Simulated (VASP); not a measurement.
# Li3Sb (Fm-3m) in VASP: single point with r2SCAN+rVV10

Aim: the single point of Li3Sb with r2SCAN+rVV10.

Everything below comes from runs of VASP 6.6.1. Logs are shortened: lines on timing, memory, paths and dates and some standing lists are left out, and cuts for length are marked.

### 1 The cell of the first run

It takes space group Fm-3m (No. 225, cubic). The conventional cell has a = 6.523 Å, b = 6.523 Å, c = 6.523 Å, α = 90.00°, β = 90.00°, γ = 90.00°. Within 3.7 Å of Li (site symmetry m-3m) lie 8 Li at 2.82 Å and 6 Sb at 3.26 Å. Within 3.7 Å of Li (site symmetry -43m) lie 4 Sb at 2.82 Å and 10 Li at 2.82 to 3.26 Å. Within 3.7 Å of Sb (site symmetry m-3m) lie 14 Li at 2.82 to 3.26 Å.

### 2 Single point, r2SCAN+rVV10

File POSCAR:

```
Li3Sb
1.0
    0.0000000000      3.2614198693      3.2614198693
    3.2614198693      0.0000000000      3.2614198693
    3.2614198693      3.2614198693      0.0000000000
Li Sb
3 1
Direct
    0.5000000000      0.5000000000      0.5000000000
    0.7500000000      0.7500000000      0.7500000000
    0.2500000000      0.2500000000      0.2500000000
    0.0000000000      0.0000000000      0.0000000000
```

File INCAR.step1:

```
ALGO = Normal
EDIFF = 1E-4
ENCUT = 520
GGA = PE
ISMEAR = 0
LASPH = True
LCHARG = False
LREAL = False
LWAVE = True
NBANDS = 15
NELM = 100
PREC = Accurate
SIGMA = 0.02
```

File INCAR.step2:

```
ALGO = Normal
BPARAM = 11.95
CPARAM = 0.0093
EDIFF = 1E-6
ENCUT = 520
ISIF = 2
ISMEAR = 0
ISTART = 1
IVDW_NL = 2
LASPH = True
LCHARG = True
LELF = True
LMIXTAU = True
LREAL = False
LUSE_VDW = True
LVHAR = True
LWAVE = False
METAGGA = R2SCAN
NBANDS = 15
NELM = 100
PREC = Accurate
SIGMA = 0.02
```

File KPOINTS:

```
k-points
0
Gamma
  6 6 6
```

Potentials or basis: VASP PAW PBE potentials, release 64 (Li_sv, Sb).

Launch:

```
> cat potpaw_PBE.64/Li_sv/POTCAR potpaw_PBE.64/Sb/POTCAR > POTCAR
> cp INCAR.step1 INCAR
> mpirun -np 1 vasp_std > vasp.out
> cp INCAR.step2 INCAR
> mpirun -np 1 vasp_std > vasp.out
```

OUTCAR:

```text
BPARAM = 11.95
   EDIFF = 1E-6
   ENCUT = 520
   ISIF = 2
   ISMEAR = 0
   ISTART = 1
   IVDW_NL = 2
   LASPH = True
   LREAL = False
   METAGGA = R2SCAN
   NELM = 100
   PREC = Accurate

 ion  position               nearest neighbor table
   1  0.500  0.500  0.500-
   2  0.750  0.750  0.750-   4 2.82   4 2.82   4 2.82   4 2.82
   3  0.250  0.250  0.250-   4 2.82   4 2.82   4 2.82   4 2.82
   4  0.000  0.000  0.000-   2 2.82   3 2.82   2 2.82   2 2.82   2 2.82   3 2.82   3 2.82   3 2.82

  LATTYP: Found a face centered cubic cell.
 ALAT       =     6.5228397386

  Lattice vectors:

 A1 = (   0.0000000000,   3.2614198693,   3.2614198693)
 A2 = (   3.2614198693,   0.0000000000,   3.2614198693)
 A3 = (   3.2614198693,   3.2614198693,   0.0000000000)

Analysis of symmetry for initial positions (statically):
=====================================================================
 Subroutine PRICEL returns:
 Original cell was already a primitive cell.

 Routine SETGRP: Setting up the symmetry group for a
 face centered cubic supercell.

 Subroutine GETGRP returns: Found 48 space group operations
 (whereof 48 operations were pure point group operations)
 out of a pool of 48 trial point group operations.

The static configuration has the point symmetry O_h .

Analysis of symmetry for dynamics (positions and initial velocities):
=====================================================================
 Subroutine PRICEL returns:
 Original cell was already a primitive cell.

 Routine SETGRP: Setting up the symmetry group for a
 face centered cubic supercell.

 Subroutine GETGRP returns: Found 48 space group operations
 (whereof 48 operations were pure point group operations)
 out of a pool of 48 trial point group operations.

The dynamic configuration has the point symmetry O_h .

 Subroutine INISYM returns: Found 48 space group operations
 (whereof 48 operations are pure point group operations),
 and found     1 'primitive' translations

----------------------------------------------------------------------------------------

                                     Primitive cell

  volume of cell :      69.3825

  direct lattice vectors                    reciprocal lattice vectors
     0.000000000  3.261419869  3.261419869    -0.153307461  0.153307461  0.153307461
     3.261419869  0.000000000  3.261419869     0.153307461 -0.153307461  0.153307461
     3.261419869  3.261419869  0.000000000     0.153307461  0.153307461 -0.153307461

  length of vectors
     4.612344212  4.612344212  4.612344212     0.265536312  0.265536312  0.265536312

  position of ions in fractional coordinates (direct lattice)
     0.500000000  0.500000000  0.500000000
     0.750000000  0.750000000  0.750000000
     0.250000000  0.250000000  0.250000000
     0.000000000  0.000000000  0.000000000

  ion indices of the primitive-cell ions
   primitive index   ion index
                 1           1
                 2           2
                 3           3
                 4           4

----------------------------------------------------------------------------------------

 KPOINTS: k-points

Automatic generation of k-mesh.
 Grid dimensions read from file:
 generate k-points for:    6    6    6

 Generating k-lattice:

  Cartesian coordinates                     Fractional coordinates (reciprocal lattice)
    -0.025551244  0.025551244  0.025551244     0.166666667  0.000000000  0.000000000
     0.025551244 -0.025551244  0.025551244     0.000000000  0.166666667  0.000000000
     0.025551244  0.025551244 -0.025551244     0.000000000  0.000000000  0.166666667

  Length of vectors
     0.044256052  0.044256052  0.044256052

  Shift w.r.t. Gamma in fractional coordinates (k-lattice)
     0.000000000  0.000000000  0.000000000

 Subroutine IBZKPT returns following result:
 ===========================================

 Found     16 irreducible k-points:

 Following reciprocal coordinates:
            Coordinates               Weight
  0.000000  0.000000  0.000000      1.000000
  0.166667  0.000000  0.000000      8.000000
  0.333333  0.000000  0.000000      8.000000
  0.500000  0.000000  0.000000      4.000000
  0.166667  0.166667  0.000000      6.000000
  0.333333  0.166667  0.000000     24.000000
[... 8 lines left out ...]
 -0.333333  0.333333  0.166667     24.000000
 -0.333333  0.500000  0.166667     12.000000
   k-points           NKPTS =     16   k-points in BZ     NKDIM =     16   number of bands    NBANDS=     15
   number of dos      NEDOS =    301   number of ions     NIONS =      4
   total plane-waves  NPLWV =  46656
   dimension x,y,z NGX =    36 NGY =   36 NGZ =   36
   dimension x,y,z NGXF=    72 NGYF=   72 NGZF=   72
   ions per type =               3   1
   NGX,Y,Z   is equivalent  to a cutoff of  12.98, 12.98, 12.98 a.u.
   NGXF,Y,Z  is equivalent  to a cutoff of  25.95, 25.95, 25.95 a.u.
 SYSTEM =  unknown system
   PREC   = accura    normal or accurate (medium, high low for compatibility)
   ISTART =      1    job   : 0-new  1-cont  2-samecut
   ICHARG =      0    charge: 1-file 2-atom 10-const
   ISPIN  =      1    spin polarized calculation?
   LNONCOLLINEAR =      F non collinear calculations
   LSORBIT =      F    spin-orbit coupling
   LASPH  =      T    aspherical Exc in radial PAW
   ENCUT  =  520.0 eV  38.22 Ry    6.18 a.u.   8.58  8.58  8.58*2*pi/ulx,y,z
   NELM   =    100;   NELMIN=  2; NELMDL=  0     # of ELM steps
   EDIFF  = 0.1E-05   stopping-criterion for ELM
   LREAL  =      F    real-space projection
   EDIFFG = 0.1E-04   stopping-criterion for IOM
   NSW    =      0    number of steps for IOM
   IBRION =     -1    ionic relax: 0-MD 1-quasi-New 2-CG
   NFREE  =      0    steps in history (QN), initial steepest desc. (CG)
   ISIF   =      2    stress and relaxation
   ISYM   =      2    0-nonsym 1-usesym 2-fastsym
   POTIM  = 0.5000    time-step for ionic-motion
   TEBEG  =    0.0;   TEEND  =   0.0 temperature during run
   PSTRESS=    0.0 pullay stress
   NELECT =      14.0000    total number of electrons
   NUPDOWN=      -1.0000    fix difference up-down
   EMIN   =  10.00;   EMAX   =-10.00  energy-range for DOS
   EFERMI =   0.00;   METHOD = LEGACY
   ISMEAR =     0;   SIGMA  =   0.02  broadening in eV -4-tet -1-fermi 0-gaus
   EFERMI_NEDOS =   21; number of points for ismear=-14 and -15
   IALGO  =     38    algorithm
   IMIX   =      4    mixing-type and parameters
     AMIX     =   0.40;   BMIX     =  1.00
     AMIX_MAG =   1.60;   BMIX_MAG =  1.00
  volume/ion in A,a.u.               =      17.35       117.05
  Fermi-wavevector in a.u.,A,eV,Ry     =   0.960213  1.814539 12.544687  0.922009
  Thomas-Fermi vector in A             =   2.089477
   LORBIT       =      0    0 simple, 1 ext, 2 COOP (PROOUT), +10 PAW based schemes
   METAGGA = R2SCAN    functional components
   LHFCALC =     F    Hartree Fock is set to
   AEXX    =    0.0000 exact exchange contribution
   IVDW_NL    =     2    kernel type
   BPARAM     =11.9500
   IVDW    =     0    specifies the selected vdW correction
   LEPSILON=     F    determine dielectric tensor
   LRPA    =     F    only Hartree local field effects (RPA)
 non-spin polarized calculation
 Gauss-broadening in eV      SIGMA  =   0.02
  energy-cutoff  :      520.00
  volume of cell :       69.38
 maximum number of plane-waves:      1893
 NGX is ok and might be reduce to    36
   NGX = 17   NGY = 17   NGZ = 17

 number of electron      13.9999992 magnetization

 Free energy of the ion-electron system (eV)
  ---------------------------------------------------
  ext. energy  EPLUGINS =         0.00000000
  ---------------------------------------------------
  free energy    TOTEN  =       -35.41388146 eV

  energy without entropy =      -35.41388146  energy(sigma->0) =      -35.41388146

 E-fermi :   4.2462     XC(G=0):  -9.1795

 val. band max:        3.9865816885   @ k =   0.0000   0.0000   0.0000
 cond. band min:       5.1231894446   @ k =   0.5000   0.5000   0.0000
 fundamental gap:      1.1366077561
 Fermi energy:         4.2461588749

 k-point     1 :       0.0000    0.0000    0.0000
  band No.  band energies     occupation
      1     -44.5853      2.00000
      2     -43.6477      2.00000
      3     -43.6384      2.00000
      4      -5.6874      2.00000
      5       3.9865      2.00000
      6       3.9865      2.00000
      7       3.9866      2.00000
      8       7.1609      0.00000
      9       7.3450      0.00000
     10       7.3450      0.00000
     11       7.3454      0.00000
     12       9.7337      0.00000
     13       9.7337      0.00000
     14       9.7344      0.00000
     15      11.5013      0.00000

 k-point     2 :       0.1667    0.0000    0.0000
  band No.  band energies     occupation
      1     -44.5852      2.00000
      2     -43.6471      2.00000
      3     -43.6389      2.00000
      4      -5.5338      2.00000
      5       2.5068      2.00000
      6       3.7514      2.00000
      7       3.7515      2.00000
      8       7.1541      0.00000
      9       7.6649      0.00000
     10       7.6652      0.00000
     11       8.9553      0.00000
     12       8.9557      0.00000
     13       8.9979      0.00000
     14      10.2868      0.00000
     15      13.3690      0.00000
[... 221 lines left out ...]
      3     -43.6430      2.00000
      4      -4.7174      2.00000
      5       0.5582      2.00000
      6       1.4489      2.00000
      7       2.0754      2.00000
      8       7.1769      0.00000
      9       7.4727      0.00000
     10      10.1070      0.00000
     11      10.2081      0.00000
     12      10.6019      0.00000
     13      12.2363      0.00000
     14      13.9497      0.00000
     15      14.3405      0.00000

 k-point    16 :      -0.3333    0.5000    0.1667
  band No.  band energies     occupation
      1     -44.5847      2.00000
      2     -43.6438      2.00000
      3     -43.6421      2.00000
      4      -4.6351      2.00000
      5       0.7594      2.00000
      6       1.3500      2.00000
      7       1.4905      2.00000
      8       6.3380      0.00000
      9       8.5252      0.00000
     10       9.1736      0.00000
     11      10.9437      0.00000
     12      12.2273      0.00000
     13      13.2525      0.00000
     14      13.6937      0.00000
     15      14.9839      0.00000

------------------------ aborting loop because EDIFF is reached ----------------------------------------

  FORCE on cell =-STRESS in cart. coord.  units (eV):
  Direction    XX          YY          ZZ          XY          YZ          ZX
  --------------------------------------------------------------------------------------
  -------------------------------------------------------------------------------------
  Total       -0.0673513     -0.0673513     -0.0673513      0.0000000      0.0000000     -0.0000000
  in kB       -1.5552718     -1.5552718     -1.5552718      0.0000000      0.0000000     -0.0000000
  external PRESSURE =      -1.5552718 kB  Pullay stress =       0.0000000 kB

 VOLUME and BASIS-vectors are now :
 -----------------------------------------------------------------------------
  energy-cutoff  :      520.00
  volume of cell :       69.38
      direct lattice vectors                 reciprocal lattice vectors
     0.000000000  3.261419869  3.261419869    -0.153307461  0.153307461  0.153307461
     3.261419869  0.000000000  3.261419869     0.153307461 -0.153307461  0.153307461
     3.261419869  3.261419869  0.000000000     0.153307461  0.153307461 -0.153307461

 POSITION                                       TOTAL-FORCE (eV/Angst)
 -----------------------------------------------------------------------------------
      3.26142      3.26142      3.26142         0.000000      0.000000     -0.000000
      4.89213      4.89213      4.89213        -0.000000     -0.000000     -0.000000
      1.63071      1.63071      1.63071         0.000000      0.000000      0.000000
      0.00000      0.00000      0.00000         0.000000      0.000000     -0.000000
 -----------------------------------------------------------------------------------
    total drift:                                0.000000      0.000000      0.000000

  FREE ENERGIE OF THE ION-ELECTRON SYSTEM (eV)
  ---------------------------------------------------
  free  energy   TOTEN  =       -35.4138814635 eV

  energy  without entropy=      -35.4138814635  energy(sigma->0) =      -35.41388146
```

Run time: 3.8 min. Hardware: 1 thread of Intel Xeon Platinum 8559C (Emerald Rapids), shared host; peak memory 0.39 GiB.

Results:

```
Free energy            : -35.4139 eV
Band gap on the k mesh : 1.14 eV (least direct gap 3.17 eV)
```

Caveat: the cutoff is under 1.25 times the usual one of these potentials, so pressure, stress and relaxed cells hold a basis-set (Pulay) error; the PAW data sets were made with another functional, which shifts forces and pressure a little; spin-orbit coupling is left out, which moves the levels of the heavy elements. A k mesh can miss the band edges.
